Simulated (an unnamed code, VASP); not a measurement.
## C (Diamond): VASP beside the unnamed code

One calculation is typed for both programs; each brings its own data sets. How far apart do they land? The cell is taken from a series of runs on this material, whose earlier steps may have relaxed, scaled, displaced or heated it; both programs get it as it stands.

Program: the unnamed code. Level of theory: plane waves, with VASP 6.6.1 beside it; PBE. Results are calculated unless marked as measured.

### 1. The starting structure

Symmetry: Imma, No. 74, orthorhombic system. The conventional cell has a = 2.525 Å, b = 2.576 Å, c = 3.564 Å, α = 90.00°, β = 90.00°, γ = 90.00°. C has 4 C at 1.55 to 1.57 Å nearest.

### 2. The unnamed code: zone-centre phonons, PBE, pair 1

The unnamed code runs on its PAW soft_1 files.

Second derivatives magnify differences that forces hide, and they need a tight electronic threshold.

File input.yaml:

```yaml
crystal:
  lattice:
    - [0.0181159127, 1.8034149481, 1.7817734307]
    - [1.8034149481, 0.0181159127, 1.7817734307]
    - [1.8215308608, 1.8215308608, 0.0]
  atoms:
    - { symbol: C, position: [0.5001497265, 0.5001497265, 0.4998502735] }
    - { symbol: C, position: [0.7498502735, 0.7498502735, 0.7501497265] }
kpoints:
  mp_grid: { grid: [12, 12, 12] }
hamiltonian:
  xc: pbe
  pseudopotentials: { kind: paw, paw: { folder: soft_1 } }
scf:
  occupations: { method: fixed }
output:
  eigenvalues: true
phonons:
  method: dfpt
```

Run with:

```console
$ dft run input.yaml --threads 4 --pin off --max-ram 10240MiB --backend cpu --events-out ev --progress --plain --runs-dir out
```

Numbers of over 12 decimals in the logs are rounded to 6 here.

The log of the run:

```text
zone centre: on kpoints.mp_grid the ground state, and the responses unless they are solved on pairs of k-points, stand on 476 of the mesh's 1728 k-points, reduced under 2 symmetry operations, with k and −k counted as one. Each operation leaves every solved displacement unchanged or reverses it
Engine: dft, x86_64-unknown-linux-gnu
Pseudopotentials: kind: paw
Pseudopotential: C, paw, valence charge 4, recommended cutoff 420 eV (normal), soft_1/C.paw
Functional definition: PBE
  parameter kappa = 0.804
  parameter beta = 0.066725
  exchange = pbe_x(kappa = kappa, mu = beta*pi^2/3)
  correlation = pbe_c(beta = beta)
Crystal: 2 atoms, lattice volume = 11.589 Å³
Basis set: ecut = 420 eV, 245 PW (Γ), exchange–correlation on 40×40×40 points (8 copies of the dense FFT grid, shifted against one another)
Bands: 8, of which v1, the nominal top of the filled ones, is band 4 counted from 1 (3 counted from 0)
Symmetry: 8 space group operations
k-points: 476 of 1728 (irreducible under 2 space group operations, time reversal used)
Non-local potential: C, projectors of the file, l = 0: 2, l = 1: 2, l = 2: 1
PAW form: soft (Blöchl's): semilocal exchange-correlation on the pseudo side does not see the compensation charge
PAW one-centre angular grid: C, 110 points (default); XC on 64 Gauss nodes
Initial density: superposition of atomic densities (chi_scale 0.1, normalization cell)
Initial wavefunctions: pseudopotential atomic-orbital guess
Functional: x = pbe(κ = 0.804, μ = 0.219515), c = pbe(β = 0.066725)
SCF iter   1: F=—  HF=-502.119243 eV  |F-HF|=—  |Δ(HF+E_count)|=         —  Δρ=1.34e-1  dr2=1.47e0  ethr=3.10e-3  ⟨swp⟩=3.9  Hψ=21798  notcnv=0  defer=844
preconditioner: auto → none  [insulator: Δε(μ)=4.412 eV  Ē_g=19.295 eV  n_scr=0 (ndim 8)  ℏωp=30.9 eV  f_vac=0.000  ε∞_Penn≈3.6]
SCF iter   2: F=—  HF=-501.647503 eV  |F-HF|=—  |Δ(HF+E_count)|=   4.72e-1  Δρ=5.40e-2  dr2=2.09e-1  ethr=3.10e-3  ⟨swp⟩=2.8  Hψ=10376  notcnv=0  defer=776
SCF iter   3: F=—  HF=-501.598903 eV  |F-HF|=—  |Δ(HF+E_count)|=   4.86e-2  Δρ=5.84e-3  dr2=1.28e-3  ethr=2.61e-3  ⟨swp⟩=3.0  Hψ=6735  notcnv=0  defer=881
SCF iter   4: F=—  HF=-501.599384 eV  |F-HF|=—  |Δ(HF+E_count)|=   4.81e-4  Δρ=2.52e-4  dr2=2.98e-6  ethr=1.61e-5  ⟨swp⟩=2.9  Hψ=5900  notcnv=0  defer=952
SCF iter   5: F=—  HF=-501.599387 eV  |F-HF|=—  |Δ(HF+E_count)|=   2.96e-6  Δρ=3.59e-5  dr2=3.67e-8  ethr=3.72e-8  ⟨swp⟩=2.0  Hψ=5690  notcnv=0  defer=230
SCF iter   6: F=—  HF=-501.599387 eV  |F-HF|=—  |Δ(HF+E_count)|=   2.79e-8  Δρ=3.58e-6  dr2=7.51e-10  ethr=4.58e-10  ⟨swp⟩=2.1  Hψ=5563  notcnv=0  defer=29
SCF iter   7: F=-501.599387 eV  HF=-501.599387 eV  |F-HF|=1.14e-12  |Δ(HF+E_count)|=  2.11e-10  Δρ=6.53e-7  dr2=1.98e-11  ethr=1.25e-12  ⟨swp⟩=7.1  Hψ=19786  notcnv=0
SCF 1 converged in 7 iterations: F = -501.599387 eV  dr2 = 1.98e-11
  greatest PAW one-centre occupation: 0.643 electrons in one spin orbital (limit 2), on the C atom at site 1 (counted from 0), in its partial waves of l = 0
DFPT response loops at Γ: preconditioner auto → none (the input reference at scf.mixing.eps_inf says where Resta's filter doesn't serve); β = 0.50; Broyden in place of MSR1
SCF converged after 7 iterations
Free energy (F): -501.599387 eV
Harris-Foulkes:  -501.599387 eV  (|F-HF|=1.14e-12)
Internal energy: -501.599387 eV  (E = F + TS)
E sigma→0 (E₀):  -501.599387 eV
Fermi energy:    13.073752 eV
--- Per-component energies (eV) ---
  E_band       = 32.918234
  E_kinetic    = 178.337140
  E_local      = -112.070205  (includes V_loc(G=0)·N_el)
  E_nonlocal   = 45.674465
  E_hartree    = 26.778131
  E_xc         = -95.057033
  E_vxc        = -117.369976  (∫ρ·V_xc dr)
  E_paw        = -199.783668  (= ΣΔE_a)
  E_vpaw       = -15.209465  (= ΣTr[D̂ρ^β])
  E_aug_tail   = 0.000042  (compensation charges beyond the density's cutoff)
  E_ewald      = -345.478258
  E_smearing   = -0.000000  (= −TS)
  E_closure    = -0.000000  (closes the sum)
  Σ components = -501.599387   (vs F -501.599387, Δ=0.00e0)
--- Band table (eV; the first three rows and the last of 476) ---
  k-point 0: bands = ["-8.2394", "12.8944", "12.9173", "13.0738", "18.2662", "18.3778", "18.8334", "25.7575"]
  k-point 1: bands = ["-8.0525", "11.6962", "12.6158", "12.7186", "18.7393", "19.0908", "19.2196", "25.9249"]
  k-point 2: bands = ["-7.4944", "9.1677", "11.9442", "12.0670", "19.6318", "20.0667", "20.2565", "26.4238"]
  k-point 475: bands = ["0.3497", "0.5761", "6.4712", "6.8703", "17.1212", "17.8968", "29.4432", "29.4914"]
--- Phonons (Γ-DFPT): 2 representative perturbations + reference, on 476 of 1728 k-points (Σ response iterations 6) ---
  k mesh reduced under 2 symmetry operations, with k and −k counted as one. Each operation leaves every solved displacement unchanged or reverses it
  ASR residual: 2.019e-5 → 0.000e0 eV/Å²; symmetrization residual: 1.311e-13 eV/Å²
  ASR residual per site (eV/Å²): 2.02e-5 2.02e-5
  Γ frequencies (cm⁻¹): 0.00 0.00 0.00 1235.67 1272.88 1291.31
  non-analytic LO–TO correction: not included (Born effective charges unavailable; polar crystals: no LO–TO splitting at Γ)
```

The job ended after 7.6 s (4 threads of Intel Xeon at 2.50GHz (Skylake/Cascade Lake), shared host; peak memory 0.43 GiB).

### 3. VASP: zone-centre phonons, PBE, pair 1

The same cell, functional and mesh now go to VASP, with its own data sets.

Lines of VASP's logs that name or quote its potential files are left out.

File INCAR:

```
SYSTEM = C
PREC = Accurate
ENCUT = 600
EDIFF = 1E-08
NELM = 120
ISMEAR = 0
SIGMA = 0.01
LREAL = .FALSE.
ALGO = Normal
GGA = PE
NBANDS = 10
LORBIT = 11
LWAVE = .FALSE.
LCHARG = .FALSE.
ISIF = 2
IBRION = 8
LASPH = .TRUE.
GGA_COMPAT = .FALSE.
EFERMI = MIDGAP
KPAR = 2
```

File POSCAR:

```
C
1.0
    0.0181159127      1.8034149481      1.7817734307
    1.8034149481      0.0181159127      1.7817734307
    1.8215308608      1.8215308608      0.0000000000
C
2
Direct
    0.5001497265      0.5001497265      0.4998502735
    0.7498502735      0.7498502735      0.7501497265
```

File KPOINTS:

```
Automatic mesh
0
Gamma
12 12 12
0 0 0
```

Potentials, in the order of the species: C (PBE family, release 64).

Run with:

```console
$ mpirun -np 2 vasp_std
```

The log of the run:

```text
[banner, memory and clock lines left out]
running    2 mpi-ranks, on    1 nodes
 distrk:  each k-point on    1 cores,    2 groups
 distr:  one band on    1 cores,    1 groups

 POSCAR found type information on POSCAR C
 POSCAR found :  1 types and       2 ions
 LDA part: xc-table for (Slater+PW92), standard interpolation
 POSCAR, INCAR and KPOINTS ok, starting setup
 FFT: planning ... GRIDC
 FFT: planning ... GRID_SOFT
 FFT: planning ... GRID
 WAVECAR not read
 entering main loop
       N       E                     dE             d eps       ncg     rms          rms(c)
DAV:   1     0.345227737464E+01    0.34523E+01   -0.52785E+03  5730   0.861E+02
DAV:   2    -0.183542136337E+02   -0.21806E+02   -0.21022E+02  7918   0.138E+02
DAV:   3    -0.187729253955E+02   -0.41871E+00   -0.41743E+00  6640   0.155E+01
DAV:   4    -0.187738280804E+02   -0.90268E-03   -0.90263E-03  6136   0.834E-01
DAV:   5    -0.187738292604E+02   -0.11800E-05   -0.11800E-05  6330   0.296E-02    0.538E+00
DAV:   6    -0.183251435285E+02    0.44869E+00   -0.25071E-01  5868   0.374E+00    0.321E+00
DAV:   7    -0.181740956538E+02    0.15105E+00   -0.30519E-01  6174   0.419E+00    0.718E-01
DAV:   8    -0.181757850427E+02   -0.16894E-02   -0.75777E-03  5892   0.700E-01    0.424E-02
DAV:   9    -0.181758206258E+02   -0.35583E-04   -0.64358E-05  6848   0.689E-02    0.231E-02
DAV:  10    -0.181758410073E+02   -0.20382E-04   -0.16054E-05  5900   0.383E-02    0.485E-03
DAV:  11    -0.181758410390E+02   -0.31708E-07   -0.29742E-07  7120   0.536E-03    0.549E-04
DAV:  12    -0.181758410195E+02    0.19519E-07   -0.11362E-08  6092   0.111E-03    0.119E-04
DAV:  13    -0.181758410089E+02    0.10583E-07   -0.74299E-10  3140   0.274E-04    0.455E-05
DAV:  14    -0.181758410039E+02    0.49878E-08   -0.17876E-10  2956   0.148E-04
   1 F= -.18175841E+02 E0= -.18175841E+02  d E =0.000000E+00
 Linear response reoptimize wavefunctions to high precision
DAV:   1    -0.181758410043E+02   -0.40114E-09   -0.52293E-12  3378   0.229E-05
DAV:   2    -0.181758410043E+02   -0.30127E-11   -0.16435E-13  2928   0.447E-06
 Linear response DOF=           2
 Linear response progress:
  Degree of freedom:   1/  2
       N       E                     dE             d eps       ncg     rms          rms(c)
RMM:   1    -0.119590539008E+00   -0.11959E+00   -0.13329E-02 42816   0.206E+00
RMM:   2    -0.110541365982E+00    0.90492E-02   -0.24048E-03 26452   0.392E-01    0.172E-01
RMM:   3    -0.110748528739E+00   -0.20716E-03   -0.14571E-04 26417   0.973E-02    0.958E-02
RMM:   4    -0.111486608111E+00   -0.73808E-03   -0.17831E-04 26220   0.103E-01    0.135E-02
RMM:   5    -0.111425437318E+00    0.61171E-04   -0.34685E-06 28445   0.147E-02    0.102E-03
RMM:   6    -0.111423180031E+00    0.22573E-05    0.16646E-07 28628   0.100E-03    0.537E-04
RMM:   7    -0.111419474430E+00    0.37056E-05    0.14214E-07 29080   0.598E-04    0.667E-05
RMM:   8    -0.111419513840E+00   -0.39410E-07    0.15105E-07 29933   0.127E-04    0.149E-05
RMM:   9    -0.111419343092E+00    0.17075E-06    0.13794E-07 30273   0.712E-05    0.380E-06
RMM:  10    -0.111419350239E+00   -0.71473E-08    0.13225E-07 27560   0.557E-05    0.244E-07
RMM:  11    -0.111419351509E+00   -0.12692E-08    0.13472E-07 20687   0.507E-05    0.862E-08
 first order change of Fermi-energy   0.11611E-04
 force on displaced ion       1 direction 1 : -35.527   1.574   0.001
 Linear response progress:
  Degree of freedom:   2/  2
       N       E                     dE             d eps       ncg     rms          rms(c)
RMM:   1    -0.118559728827E+00   -0.11856E+00   -0.94653E-03 13299   0.204E+00
RMM:   2    -0.110532354139E+00    0.80274E-02   -0.19523E-03  8527   0.384E-01    0.170E-01
RMM:   3    -0.110778030648E+00   -0.24568E-03   -0.14649E-04  8434   0.959E-02    0.949E-02
RMM:   4    -0.111501615691E+00   -0.72359E-03   -0.16683E-04  8314   0.100E-01    0.139E-02
RMM:   5    -0.111468882132E+00    0.32734E-04   -0.22931E-06  9106   0.129E-02    0.421E-03
RMM:   6    -0.111445773134E+00    0.23109E-04   -0.18787E-07  8961   0.351E-03    0.519E-04
RMM:   7    -0.111443134095E+00    0.26390E-05   -0.19383E-08  9324   0.542E-04    0.127E-04
RMM:   8    -0.111442426832E+00    0.70726E-06   -0.91083E-09  9438   0.175E-04    0.351E-05
RMM:   9    -0.111442287136E+00    0.13970E-06   -0.63923E-09  9536   0.945E-05    0.361E-06
RMM:  10    -0.111442295756E+00   -0.86204E-08   -0.13302E-08  9212   0.500E-05    0.149E-06
 first order change of Fermi-energy  -0.68514E+00
 force on displaced ion       1 direction 3 :   0.000   0.000 -36.020
 Linear response finished
```

Hardware: 2 MPI ranks of AMD EPYC 7R43 (Zen 3), shared host.

OUTCAR, selected parts (step 3):

```text
ion  position               nearest neighbor table
   1  0.500  0.500  0.500-   2 1.55   2 1.55   2 1.57   2 1.57
   2  0.750  0.750  0.750-   1 1.55   1 1.55   1 1.57   1 1.57

  LATTYP: Found a body centered orthorhombic cell.
 ALAT       =     2.5247941088
 B/A-ratio  =     1.0202945415
 C/A-ratio  =     1.4114207765

 Subroutine GETGRP returns: Found  8 space group operations
 (whereof  4 operations were pure point group operations)

The static configuration has the point symmetry C_2v.
 The point group associated with its full space group is D_2h.

 Found    280 irreducible k-points:

   k-points           NKPTS =    280   k-points in BZ     NKDIM =    280   number of bands    NBANDS=     10

   dimension x,y,z NGX =    20 NGY =   20 NGZ =   24
   dimension x,y,z NGXF=    40 NGYF=   40 NGZF=   48

   ENCUT  =  600.0 eV  44.10 Ry    6.64 a.u.   5.06  5.06  5.14*2*pi/ulx,y,z

   NELECT =       8.0000    total number of electrons

 k-points in reciprocal lattice and weights: Automatic mesh
   0.00000000  0.00000000  0.00000000       0.001
   0.08333333  0.00000000  0.00000000       0.002
   0.16666667  0.00000000  0.00000000       0.002
   0.25000000  0.00000000  0.00000000       0.002
   0.33333333  0.00000000  0.00000000       0.002
   0.41666667  0.00000000  0.00000000       0.002
   0.50000000  0.00000000  0.00000000       0.001
   0.08333333  0.08333333  0.00000000       0.001
   0.16666667  0.08333333  0.00000000       0.002
[...]
0.25000000  0.25000000  0.50000000       0.001
  -0.25000000  0.25000000  0.50000000       0.001

 average (electrostatic) potential at core
       1 -45.6951       2 -45.6951

  Total       -0.7717898     -0.7717898     -0.0050938     -0.7708628      0.0000000      0.0000000
  in kB     -106.7037431   -106.7037431     -0.7042429   -106.5755787      0.0000000      0.0000000
  external PRESSURE =     -71.3705764 kB  Pullay stress =       0.0000000 kB

  energy-cutoff  :      600.00
  volume of cell :       11.59
      direct lattice vectors                 reciprocal lattice vectors
     0.018115913  1.803414948  1.781773431    -0.280065126  0.280065126  0.280619293
     1.803414948  0.018115913  1.781773431     0.280065126 -0.280065126  0.280619293
     1.821530861  1.821530861  0.000000000     0.274494389  0.274494389 -0.280619293

 POSITION                                       TOTAL-FORCE (eV/Angst)
 -----------------------------------------------------------------------------------
      1.82153      1.82153      1.78231        -0.000000     -0.000000      0.005596
      2.73230      2.73230      2.67213         0.000000      0.000000     -0.005596
 -----------------------------------------------------------------------------------
    total drift:                               -0.000000     -0.000000      0.000000

 Eigenvectors and eigenvalues of the dynamical matrix
 ----------------------------------------------------

   1 f  =   38.856796 THz   244.144449 2PiTHz 1296.123194 cm-1   160.698723 meV
             X         Y         Z           dx          dy          dz
      1.821531  1.821531  1.782307    -0.500000    0.500000    0.000000
      2.732296  2.732296  2.672127     0.500000   -0.500000    0.000000

   2 f  =   38.286869 THz   240.563495 2PiTHz 1277.112491 cm-1   158.341697 meV
             X         Y         Z           dx          dy          dz
      1.821531  1.821531  1.782307     0.000000    0.000000   -0.707107
      2.732296  2.732296  2.672127     0.000000    0.000000    0.707107

   3 f  =   37.172108 THz   233.559243 2PiTHz 1239.928059 cm-1   153.731417 meV
             X         Y         Z           dx          dy          dz
      1.821531  1.821531  1.782307    -0.500000   -0.500000   -0.000000
      2.732296  2.732296  2.672127     0.500000    0.500000   -0.000000

   4 f  =    0.000000 THz     0.000001 2PiTHz    0.000003 cm-1     0.000000 meV
             X         Y         Z           dx          dy          dz
      1.821531  1.821531  1.782307     0.029206    0.090944   -0.700626
      2.732296  2.732296  2.672127     0.029206    0.090944   -0.700626

   5 f/i=    0.000000 THz     0.000003 2PiTHz    0.000015 cm-1     0.000002 meV
             X         Y         Z           dx          dy          dz
      1.821531  1.821531  1.782307     0.678095    0.193237    0.053350
      2.732296  2.732296  2.672127     0.678095    0.193237    0.053350

   6 f/i=    0.000001 THz     0.000004 2PiTHz    0.000023 cm-1     0.000003 meV
             X         Y         Z           dx          dy          dz
      1.821531  1.821531  1.782307    -0.198327    0.674084    0.079232
      2.732296  2.732296  2.672127    -0.198327    0.674084    0.079232

 ELASTIC MODULI CONTR FROM IONIC RELAXATION (kBar)
 Direction    XX          YY          ZZ          XY          YZ          ZX
 --------------------------------------------------------------------------------
 XX          -2.9884     -2.9884     -4.0868      6.9086     -0.0000      0.0000
 YY          -2.9884     -2.9884     -4.0868      6.9086     -0.0000      0.0000
 ZZ          -4.0868     -4.0868     -5.5890      9.4480     -0.0000      0.0000
 XY           6.9086      6.9086      9.4480    -15.9714      0.0000     -0.0000
 YZ          -0.0000     -0.0000     -0.0000      0.0000    -16.8368     19.4414
 ZX           0.0000      0.0000      0.0000     -0.0000     19.4414    -23.8312
 --------------------------------------------------------------------------------
```

### 4. Side by side

Known differences besides the potentials themselves: fixed occupations in the unnamed code, narrow Gaussian smearing in VASP; the cutoff is 420 eV in the unnamed code and 600 eV in VASP. Total energies have different zeros and are not compared.

Compared:

| quantity | unnamed code | VASP | difference |
| --- | --- | --- | --- |
| optical mode 1 (cm⁻¹) | 1235.7 | 1239.9 | -0.34 % |
| optical mode 2 (cm⁻¹) | 1272.9 | 1277.1 | -0.33 % |
| optical mode 3 (cm⁻¹) | 1291.3 | 1296.1 | -0.37 % |

Modes are paired by rising frequency, not by their patterns, so a pair may set unlike modes beside each other; they are those without the splitting of longitudinal modes.

(Part 1 of 2 ends here.)

[Lines on the potential files, build, host, timing and source positions are cut from VASP's logs without a mark.]

[Logs are printed without paths, hosts, clocks, repeated set-up lines and the standing remarks that a program may print on its own settings, such as how far it seeks lower states.]

[Hosts, paths, dates, database ids (printed as entryN), source tags and the programs' standing remarks are cut or masked in the printed files.]

[VASP runs that did not converge can be left out without a line of their own.]
